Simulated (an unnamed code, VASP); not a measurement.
# Cross-check of GaN between VASP and the unnamed code

Aim: how closely do two programs agree when they are given the same cell, functional and k mesh? The cell is taken from a series of runs on this material, whose earlier steps may have relaxed, scaled, displaced or heated it; both programs get it as it stands.

Calculated with the unnamed code; plane waves, with VASP 6.6.1 beside it; PBEsol.

### Step 1. The structure

Symmetry: F-43m, No. 216, cubic system. The conventional cell has a = 4.507 Å, b = 4.507 Å, c = 4.507 Å, α = 90.00°, β = 90.00°, γ = 90.00°. Nearest to Ga lie 4 N at 1.95 Å. N has 4 Ga at 1.95 Å nearest. Farther neighbours and most contacts between anions are not listed.

Structure file:

```cif
data_structure
_symmetry_space_group_name_H-M 'F-43m'
_symmetry_Int_Tables_number 216
_cell_length_a 4.5070
_cell_length_b 4.5070
_cell_length_c 4.5070
_cell_angle_alpha 90.000
_cell_angle_beta 90.000
_cell_angle_gamma 90.000
_cell_volume 91.55
loop_
_atom_site_label
_atom_site_type_symbol
_atom_site_symmetry_multiplicity
_atom_site_Wyckoff_symbol
_atom_site_fract_x
_atom_site_fract_y
_atom_site_fract_z
_atom_site_occupancy
Ga1 Ga 4 a 0.00000 0.00000 0.00000 1
N1 N 4 c 0.25000 0.25000 0.25000 1
```

### Step 2. VASP: dielectric response, PBEsol

The response to a field tests empty states and converges slowly with the mesh.

Lines of VASP's logs that name or quote its potential files are left out.

Input file INCAR:

```
SYSTEM = GaN
PREC = Accurate
ENCUT = 520
EDIFF = 1E-08
NELM = 120
ISMEAR = 0
SIGMA = 0.01
LREAL = .FALSE.
ALGO = Normal
GGA = PS
NBANDS = 15
LORBIT = 11
LWAVE = .FALSE.
LCHARG = .FALSE.
ISIF = 2
LEPSILON = .TRUE.
LASPH = .TRUE.
GGA_COMPAT = .FALSE.
EFERMI = MIDGAP
KPAR = 2
```

Input file POSCAR:

```
GaN
1.0
    0.0000000000      2.2535006075      2.2535006075
    2.2535006075      0.0000000000      2.2535006075
    2.2535006075      2.2535006075      0.0000000000
Ga N
1 1
Direct
    0.0000000000      0.0000000000      0.0000000000
    0.7500000000      0.7500000000      0.7500000000
```

Input file KPOINTS:

```
Automatic mesh
0
Gamma
9 9 9
0 0 0
```

Potentials, in the order of the species: Ga_d and N (PBE family, release 64).

Run with:

```console
mpirun -np 2 vasp_std
```

Numbers of over 12 decimals in the logs are rounded to 6 here.

The program printed:

```text
[banner, memory and clock lines left out]
running    2 mpi-ranks, on    1 nodes
 distrk:  each k-point on    1 cores,    2 groups
 distr:  one band on    1 cores,    1 groups

 POSCAR found type information on POSCAR GaN
 POSCAR found :  2 types and       2 ions
|                                                                             |
|               ----> ADVICE to this user running VASP <----                  |
|                                                                             |
|     You enforced a specific xc type in the INCAR file but a different       |
|     [... a line on the potential file left out ...]
|     I HOPE YOU KNOW WHAT YOU ARE DOING!                                     |
|                                                                             |

 LDA part: xc-table for (Slater+PW92), standard interpolation
 POSCAR, INCAR and KPOINTS ok, starting setup
 FFT: planning ... GRIDC
 FFT: planning ... GRID_SOFT
 FFT: planning ... GRID
 WAVECAR not read
 entering main loop
       N       E                     dE             d eps       ncg     rms          rms(c)
DAV:   1     0.787832308464E+02    0.78783E+02   -0.93011E+03  1193   0.212E+03
DAV:   2    -0.944247445414E+01   -0.88226E+02   -0.83287E+02  1218   0.334E+02
DAV:   3    -0.148588089763E+02   -0.54163E+01   -0.53937E+01  1141   0.721E+01
DAV:   4    -0.149274599571E+02   -0.68651E-01   -0.68636E-01  1327   0.866E+00
DAV:   5    -0.149283748861E+02   -0.91493E-03   -0.91492E-03  1233   0.900E-01    0.720E+00
DAV:   6    -0.131528531374E+02    0.17755E+01   -0.44925E+00  1575   0.418E+01    0.265E+00
DAV:   7    -0.131415573663E+02    0.11296E-01   -0.27142E-01  1099   0.612E+00    0.171E+00
DAV:   8    -0.131251910273E+02    0.16366E-01   -0.55205E-02  1309   0.277E+00    0.713E-01
DAV:   9    -0.131217051608E+02    0.34859E-02   -0.12269E-02  1572   0.242E+00    0.181E-01
DAV:  10    -0.131218529799E+02   -0.14782E-03   -0.12209E-03  1273   0.483E-01    0.982E-02
DAV:  11    -0.131218100800E+02    0.42900E-04   -0.14586E-04  1610   0.204E-01    0.521E-03
DAV:  12    -0.131218120644E+02   -0.19844E-05   -0.13815E-05  1218   0.423E-02    0.239E-03
DAV:  13    -0.131218120489E+02    0.15446E-07   -0.40878E-07  1316   0.743E-03    0.861E-04
DAV:  14    -0.131218120266E+02    0.22374E-07   -0.97955E-09   946   0.950E-04    0.146E-04
DAV:  15    -0.131218120260E+02    0.56480E-09   -0.11117E-09   735   0.375E-04
   1 F= -.13121812E+02 E0= -.13121812E+02  d E =0.000000E+00
 Linear response reoptimize wavefunctions to high precision
DAV:   1    -0.131218120287E+02   -0.26685E-08   -0.29353E-10   819   0.183E-04
DAV:   2    -0.131218120287E+02   -0.16371E-10   -0.97278E-11   679   0.109E-04
 Linear response G [H, r] |phi>, progress :
  Direction:   1
       N       E                     dE             d eps       ncg     rms
RMM:   1    -0.455097350212E+02   -0.45510E+02   -0.15645E+00  1290   0.268E+02
RMM:   2    -0.479601234416E+02   -0.24504E+01   -0.72383E+01  2059   0.587E+01
RMM:   3    -0.493743050788E+02   -0.14142E+01   -0.23719E+00  2133   0.168E+01
RMM:   4    -0.495727178830E+02   -0.19841E+00   -0.48134E-01  2280   0.358E+00
RMM:   5    -0.495429278189E+02    0.29790E-01    0.92411E-03  2329   0.759E-01
RMM:   6    -0.495461136820E+02   -0.31859E-02   -0.11539E-02  2345   0.216E-01
RMM:   7    -0.495449346792E+02    0.11790E-02    0.11051E-03  2384   0.673E-02
RMM:   8    -0.495454011833E+02   -0.46650E-03   -0.34441E-03  2393   0.218E-02
RMM:   9    -0.495450766853E+02    0.32450E-03   -0.18875E-04  2360   0.812E-03
RMM:  10    -0.495451073325E+02   -0.30647E-04   -0.49398E-04  2260   0.378E-03
RMM:  11    -0.495450601441E+02    0.47188E-04   -0.21915E-05  2056   0.258E-03
RMM:  12    -0.495450633932E+02   -0.32491E-05   -0.54606E-05  1889   0.215E-03
RMM:  13    -0.495450580935E+02    0.52997E-05    0.27411E-06  1637   0.205E-03
RMM:  14    -0.495450579958E+02    0.97717E-07   -0.32806E-05  1436   0.203E-03
RMM:  15    -0.495450575798E+02    0.41595E-06    0.80571E-05  1257   0.204E-03
 Linear response G [H, r] |phi>, progress :
  Direction:   2
       N       E                     dE             d eps       ncg     rms
RMM:   1    -0.456659257419E+02   -0.45666E+02   -0.28237E+01  1277   0.266E+02
RMM:   2    -0.478606116947E+02   -0.21947E+01   -0.60086E+01  2040   0.584E+01
RMM:   3    -0.499630948993E+02   -0.21025E+01   -0.24113E+00  2125   0.172E+01
RMM:   4    -0.501540668044E+02   -0.19097E+00   -0.47463E-01  2275   0.360E+00
RMM:   5    -0.501247445721E+02    0.29322E-01    0.10233E-02  2320   0.778E-01
RMM:   6    -0.501279488923E+02   -0.32043E-02   -0.11625E-02  2327   0.226E-01
RMM:   7    -0.501267668559E+02    0.11820E-02    0.11169E-03  2367   0.704E-02
RMM:   8    -0.501272340039E+02   -0.46715E-03   -0.34468E-03  2381   0.233E-02
[...]
LRF_COMMUTATOR internal error: the vector H(1)-e(1) S(1) |phi(0)> is not orthog
 onal to |phi(0)> (1.020809333212025E-004,-7.605027718682322E-015)
 LRF_COMMUTATOR internal error: the vector H(1)-e(1) S(1) |phi(0)> is not orthog
 onal to |phi(0)> (1.007920605116119E-004,4.551914400963142E-015)
 LRF_COMMUTATOR internal error: the vector H(1)-e(1) S(1) |phi(0)> is not orthog
 onal to |phi(0)> (-1.009792571950996E-004,-3.882311139236094E-015)
 LRF_COMMUTATOR internal error: the vector H(1)-e(1) S(1) |phi(0)> is not orthog
[...]
RMM:   6    -0.393270255642E+00   -0.17035E-06   -0.98228E-07  2262   0.737E-03
RMM:   7    -0.393270275286E+00   -0.19644E-07   -0.12984E-07  2191   0.239E-03
RMM:   8    -0.393270276932E+00   -0.16457E-08   -0.23434E-08  1961   0.854E-04
 change of polarisation eV/A/(eV/A) component  1 :     0.787     0.337     0.084
 dielectric tensor                  component  1 :     7.218     2.665     0.667
 Linear response to external field (no local field effect), progress :
  Direction:   2
       N       E                     dE             d eps       ncg     rms          rms(c)
RMM:   1    -0.640336513919E-01   -0.64034E-01    0.19473E+00  1143   0.775E+00
RMM:   2    -0.397412958244E+00   -0.33338E+00   -0.33791E-02  2157   0.157E+00
RMM:   3    -0.399277694912E+00   -0.18647E-02   -0.47946E-03  2218   0.375E-01
RMM:   4    -0.399302124448E+00   -0.24430E-04   -0.11563E-04  2243   0.891E-02
RMM:   5    -0.399303570429E+00   -0.14460E-05   -0.85105E-06  2250   0.237E-02
RMM:   6    -0.399303748974E+00   -0.17854E-06   -0.87460E-07  2254   0.729E-03
RMM:   7    -0.399303753010E+00   -0.40365E-08   -0.11800E-08  2198   0.239E-03
 change of polarisation eV/A/(eV/A) component  2 :     0.337     0.799    -0.106
 dielectric tensor                  component  2 :     2.665     7.314    -0.837
 Linear response to external field (no local field effect), progress :
  Direction:   3
       N       E                     dE             d eps       ncg     rms          rms(c)
RMM:   1    -0.622787048963E-01   -0.62279E-01    0.87923E-01  1153   0.620E+00
RMM:   2    -0.218697245402E+00   -0.15642E+00   -0.25367E-02  2167   0.138E+00
RMM:   3    -0.220192875733E+00   -0.14956E-02   -0.28653E-03  2134   0.362E-01
RMM:   4    -0.220284304930E+00   -0.91429E-04   -0.18065E-04  2225   0.963E-02
RMM:   5    -0.220287990865E+00   -0.36859E-05   -0.11712E-05  2190   0.231E-02
RMM:   6    -0.220288100721E+00   -0.10986E-06   -0.94833E-07  2221   0.683E-03
RMM:   7    -0.220288115508E+00   -0.14788E-07   -0.13857E-07  2081   0.211E-03
RMM:   8    -0.220288114465E+00    0.10435E-08   -0.23574E-08  1785   0.702E-04
 change of polarisation eV/A/(eV/A) component  3 :     0.085    -0.106     0.441
 dielectric tensor                  component  3 :     0.669    -0.837     4.483
 Linear response to external field, progress :
  Direction:   1
       N       E                     dE             d eps       ncg     rms          rms(c)
RMM:   1    -0.646229913486E-01   -0.64623E-01    0.15995E+00  4079   0.733E+00
RMM:   2    -0.335769009657E+00   -0.27115E+00   -0.31211E-02  7735   0.151E+00    0.888E-01
RMM:   3    -0.333234911147E+00    0.25341E-02   -0.44924E-03  7591   0.561E-01    0.516E-01
RMM:   4    -0.347247500676E+00   -0.14013E-01   -0.39252E-03  7609   0.567E-01    0.375E-02
RMM:   5    -0.347435511626E+00   -0.18801E-03   -0.19015E-04  7866   0.129E-01    0.290E-02
RMM:   6    -0.347827726030E+00   -0.39221E-03   -0.98823E-06  7495   0.387E-02    0.738E-03
RMM:   7    -0.347987106769E+00   -0.15938E-03    0.23733E-06  7805   0.114E-02    0.166E-03
RMM:   8    -0.347975528468E+00    0.11578E-04    0.18285E-07  7868   0.364E-03    0.340E-04
RMM:   9    -0.347984511794E+00   -0.89833E-05    0.23115E-07  7847   0.915E-04    0.112E-04
RMM:  10    -0.347983572797E+00    0.93900E-06    0.25455E-10  7814   0.338E-04    0.385E-05
RMM:  11    -0.347982805137E+00    0.76766E-06    0.39025E-08  5857   0.104E-04    0.156E-05
RMM:  12    -0.347982989362E+00   -0.18423E-06   -0.18790E-08  3260   0.624E-05    0.294E-06
 change of polarisation eV/A/(eV/A) component  1 :     0.652     0.146     0.074
 dielectric tensor                  component  1 :     6.156     1.157     0.589
 Linear response to external field, progress :
  Direction:   2
       N       E                     dE             d eps       ncg     rms          rms(c)
RMM:   1    -0.645638170017E-01   -0.64564E-01    0.16000E+00  4079   0.733E+00
RMM:   2    -0.335795786235E+00   -0.27123E+00   -0.31236E-02  7739   0.151E+00    0.888E-01
RMM:   3    -0.333234873237E+00    0.25609E-02   -0.44697E-03  7596   0.560E-01    0.516E-01
RMM:   4    -0.347248426948E+00   -0.14014E-01   -0.39293E-03  7615   0.567E-01    0.375E-02
RMM:   5    -0.347435246915E+00   -0.18682E-03   -0.19452E-04  7862   0.129E-01    0.290E-02
RMM:   6    -0.347826864112E+00   -0.39162E-03   -0.10476E-05  7492   0.387E-02    0.731E-03
RMM:   7    -0.347986688737E+00   -0.15982E-03    0.13497E-06  7806   0.114E-02    0.167E-03
RMM:   8    -0.347975383352E+00    0.11305E-04   -0.81256E-08  7863   0.363E-03    0.343E-04
RMM:   9    -0.347983689390E+00   -0.83060E-05    0.18478E-07  7831   0.913E-04    0.118E-04
RMM:  10    -0.347983199137E+00    0.49025E-06   -0.22908E-08  7815   0.344E-04    0.389E-05
RMM:  11    -0.347982375228E+00    0.82391E-06   -0.13492E-08  5891   0.105E-04    0.164E-05
RMM:  12    -0.347982550534E+00   -0.17531E-06   -0.24863E-08  3315   0.627E-05    0.295E-06
 change of polarisation eV/A/(eV/A) component  2 :     0.135     0.652     0.063
 dielectric tensor                  component  2 :     1.066     6.156     0.497
 Linear response to external field, progress :
  Direction:   3
       N       E                     dE             d eps       ncg     rms          rms(c)
RMM:   1    -0.581787395085E-01   -0.58179E-01    0.16639E+00  4076   0.732E+00
RMM:   2    -0.335761080325E+00   -0.27758E+00   -0.31404E-02  7736   0.151E+00    0.888E-01
RMM:   3    -0.333235412051E+00    0.25257E-02   -0.45037E-03  7593   0.561E-01    0.516E-01
RMM:   4    -0.347247956175E+00   -0.14013E-01   -0.39323E-03  7611   0.567E-01    0.375E-02
RMM:   5    -0.347434746325E+00   -0.18679E-03   -0.19220E-04  7872   0.129E-01    0.290E-02
RMM:   6    -0.347828200086E+00   -0.39345E-03   -0.10048E-05  7497   0.386E-02    0.730E-03
RMM:   7    -0.347986685955E+00   -0.15849E-03    0.15160E-06  7815   0.113E-02    0.166E-03
RMM:   8    -0.347974941835E+00    0.11744E-04    0.32984E-08  7859   0.363E-03    0.348E-04
RMM:   9    -0.347984278167E+00   -0.93363E-05    0.17521E-07  7839   0.917E-04    0.105E-04
RMM:  10    -0.347982988066E+00    0.12901E-05   -0.39039E-08  7819   0.329E-04    0.369E-05
RMM:  11    -0.347982317615E+00    0.67045E-06   -0.20754E-08  5789   0.101E-04    0.147E-05
RMM:  12    -0.347982512242E+00   -0.19463E-06   -0.29257E-08  3073   0.604E-05    0.285E-06
 change of polarisation eV/A/(eV/A) component  3 :     0.106     0.115     0.652
 dielectric tensor                  component  3 :     0.835     0.911     6.156
 Born effective charges drift removed
```

Parts of OUTCAR (step 2):

```text
ion  position               nearest neighbor table
   1  0.000  0.000  0.000-   2 1.95   2 1.95   2 1.95   2 1.95
   2  0.750  0.750  0.750-   1 1.95   1 1.95   1 1.95   1 1.95

  LATTYP: Found a face centered cubic cell.
 ALAT       =     4.5070012150

 Subroutine GETGRP returns: Found 24 space group operations
 (whereof 24 operations were pure point group operations)

The static configuration has the point symmetry T_d .

 Found     35 irreducible k-points:

   k-points           NKPTS =     35   k-points in BZ     NKDIM =     35   number of bands    NBANDS=     15

   dimension x,y,z NGX =    24 NGY =   24 NGZ =   24
   dimension x,y,z NGXF=    48 NGYF=   48 NGZF=   48

   ENCUT  =  520.0 eV  38.22 Ry    6.18 a.u.   5.93  5.93  5.93*2*pi/ulx,y,z

   NELECT =      18.0000    total number of electrons

 k-points in reciprocal lattice and weights: Automatic mesh
   0.00000000  0.00000000  0.00000000       0.001
   0.11111111  0.00000000  0.00000000       0.011
   0.22222222  0.00000000  0.00000000       0.011
   0.33333333  0.00000000  0.00000000       0.011
   0.44444444  0.00000000  0.00000000       0.011
   0.11111111  0.11111111  0.00000000       0.008
   0.22222222  0.11111111  0.00000000       0.033
   0.33333333  0.11111111  0.00000000       0.033
   0.44444444  0.11111111  0.00000000       0.033
[...]
-0.33333333  0.44444444  0.11111111       0.033
  -0.33333333  0.44444444  0.22222222       0.033

 average (electrostatic) potential at core
       1 -63.3413       2 -62.1885

  Total       -0.1881642     -0.1881642     -0.1881642      0.0000000      0.0000000      0.0000000
  in kB      -13.1717811    -13.1717811    -13.1717811      0.0000000      0.0000000      0.0000000
  external PRESSURE =     -13.1717811 kB  Pullay stress =       0.0000000 kB

  energy-cutoff  :      520.00
  volume of cell :       22.89
      direct lattice vectors                 reciprocal lattice vectors
     0.000000000  2.253500607  2.253500607    -0.221877020  0.221877020  0.221877020
     2.253500607  0.000000000  2.253500607     0.221877020 -0.221877020  0.221877020
     2.253500607  2.253500607  0.000000000     0.221877020  0.221877020 -0.221877020

 POSITION                                       TOTAL-FORCE (eV/Angst)
 -----------------------------------------------------------------------------------
      0.00000      0.00000      0.00000         0.000000      0.000000      0.000000
      3.38025      3.38025      3.38025        -0.000000     -0.000000     -0.000000
 -----------------------------------------------------------------------------------
    total drift:                               -0.000002     -0.000002     -0.000002

 MACROSCOPIC STATIC DIELECTRIC TENSOR (including local field effects in DFT)
 ------------------------------------------------------
           6.156216     0.000000    -0.000000
           0.000000     6.156216     0.000000
           0.000000     0.000000     6.156216
 ------------------------------------------------------

 PIEZOELECTRIC TENSOR (including local field effects)  for field in x, y, z        (C/m^2)
          XX          YY          ZZ          XY          YZ          ZX
  --------------------------------------------------------------------------------
  x    -0.00000     0.00000     0.00000     0.00000     1.01949     0.00000
  y    -0.00000    -0.00000    -0.00000     0.00000     0.00000     1.01949
  z    -0.00000    -0.00000    -0.00000     1.01949     0.00000     0.00000

 BORN EFFECTIVE CHARGES (including local field effects) (in |e|, cummulative output)
 ---------------------------------------------------------------------------------
 ion    1
    1     2.65796     0.00000    -0.00000
    2    -0.00000     2.65796    -0.00000
    3     0.00000     0.00000     2.65796
 ion    2
    1    -2.65796     0.00000     0.00000
    2     0.00000    -2.65796     0.00000
    3    -0.00000     0.00000    -2.65796
```

The dielectric response converges more slowly with the mesh than energies do, so tensor and charges may still move on a finer one.

(Continued in part 2 of 2.)

[Lines on the potential files, build, host, timing and source positions are cut from VASP's logs without a mark.]

[Logs are printed without paths, hosts, clocks, repeated set-up lines and the standing remarks that a program may print on its own settings, such as how far it seeks lower states.]

[Hosts, paths, dates, database ids (printed as entryN), source tags and the programs' standing remarks are cut or masked in the printed files.]

[VASP runs that did not converge can be left out without a line of their own.]
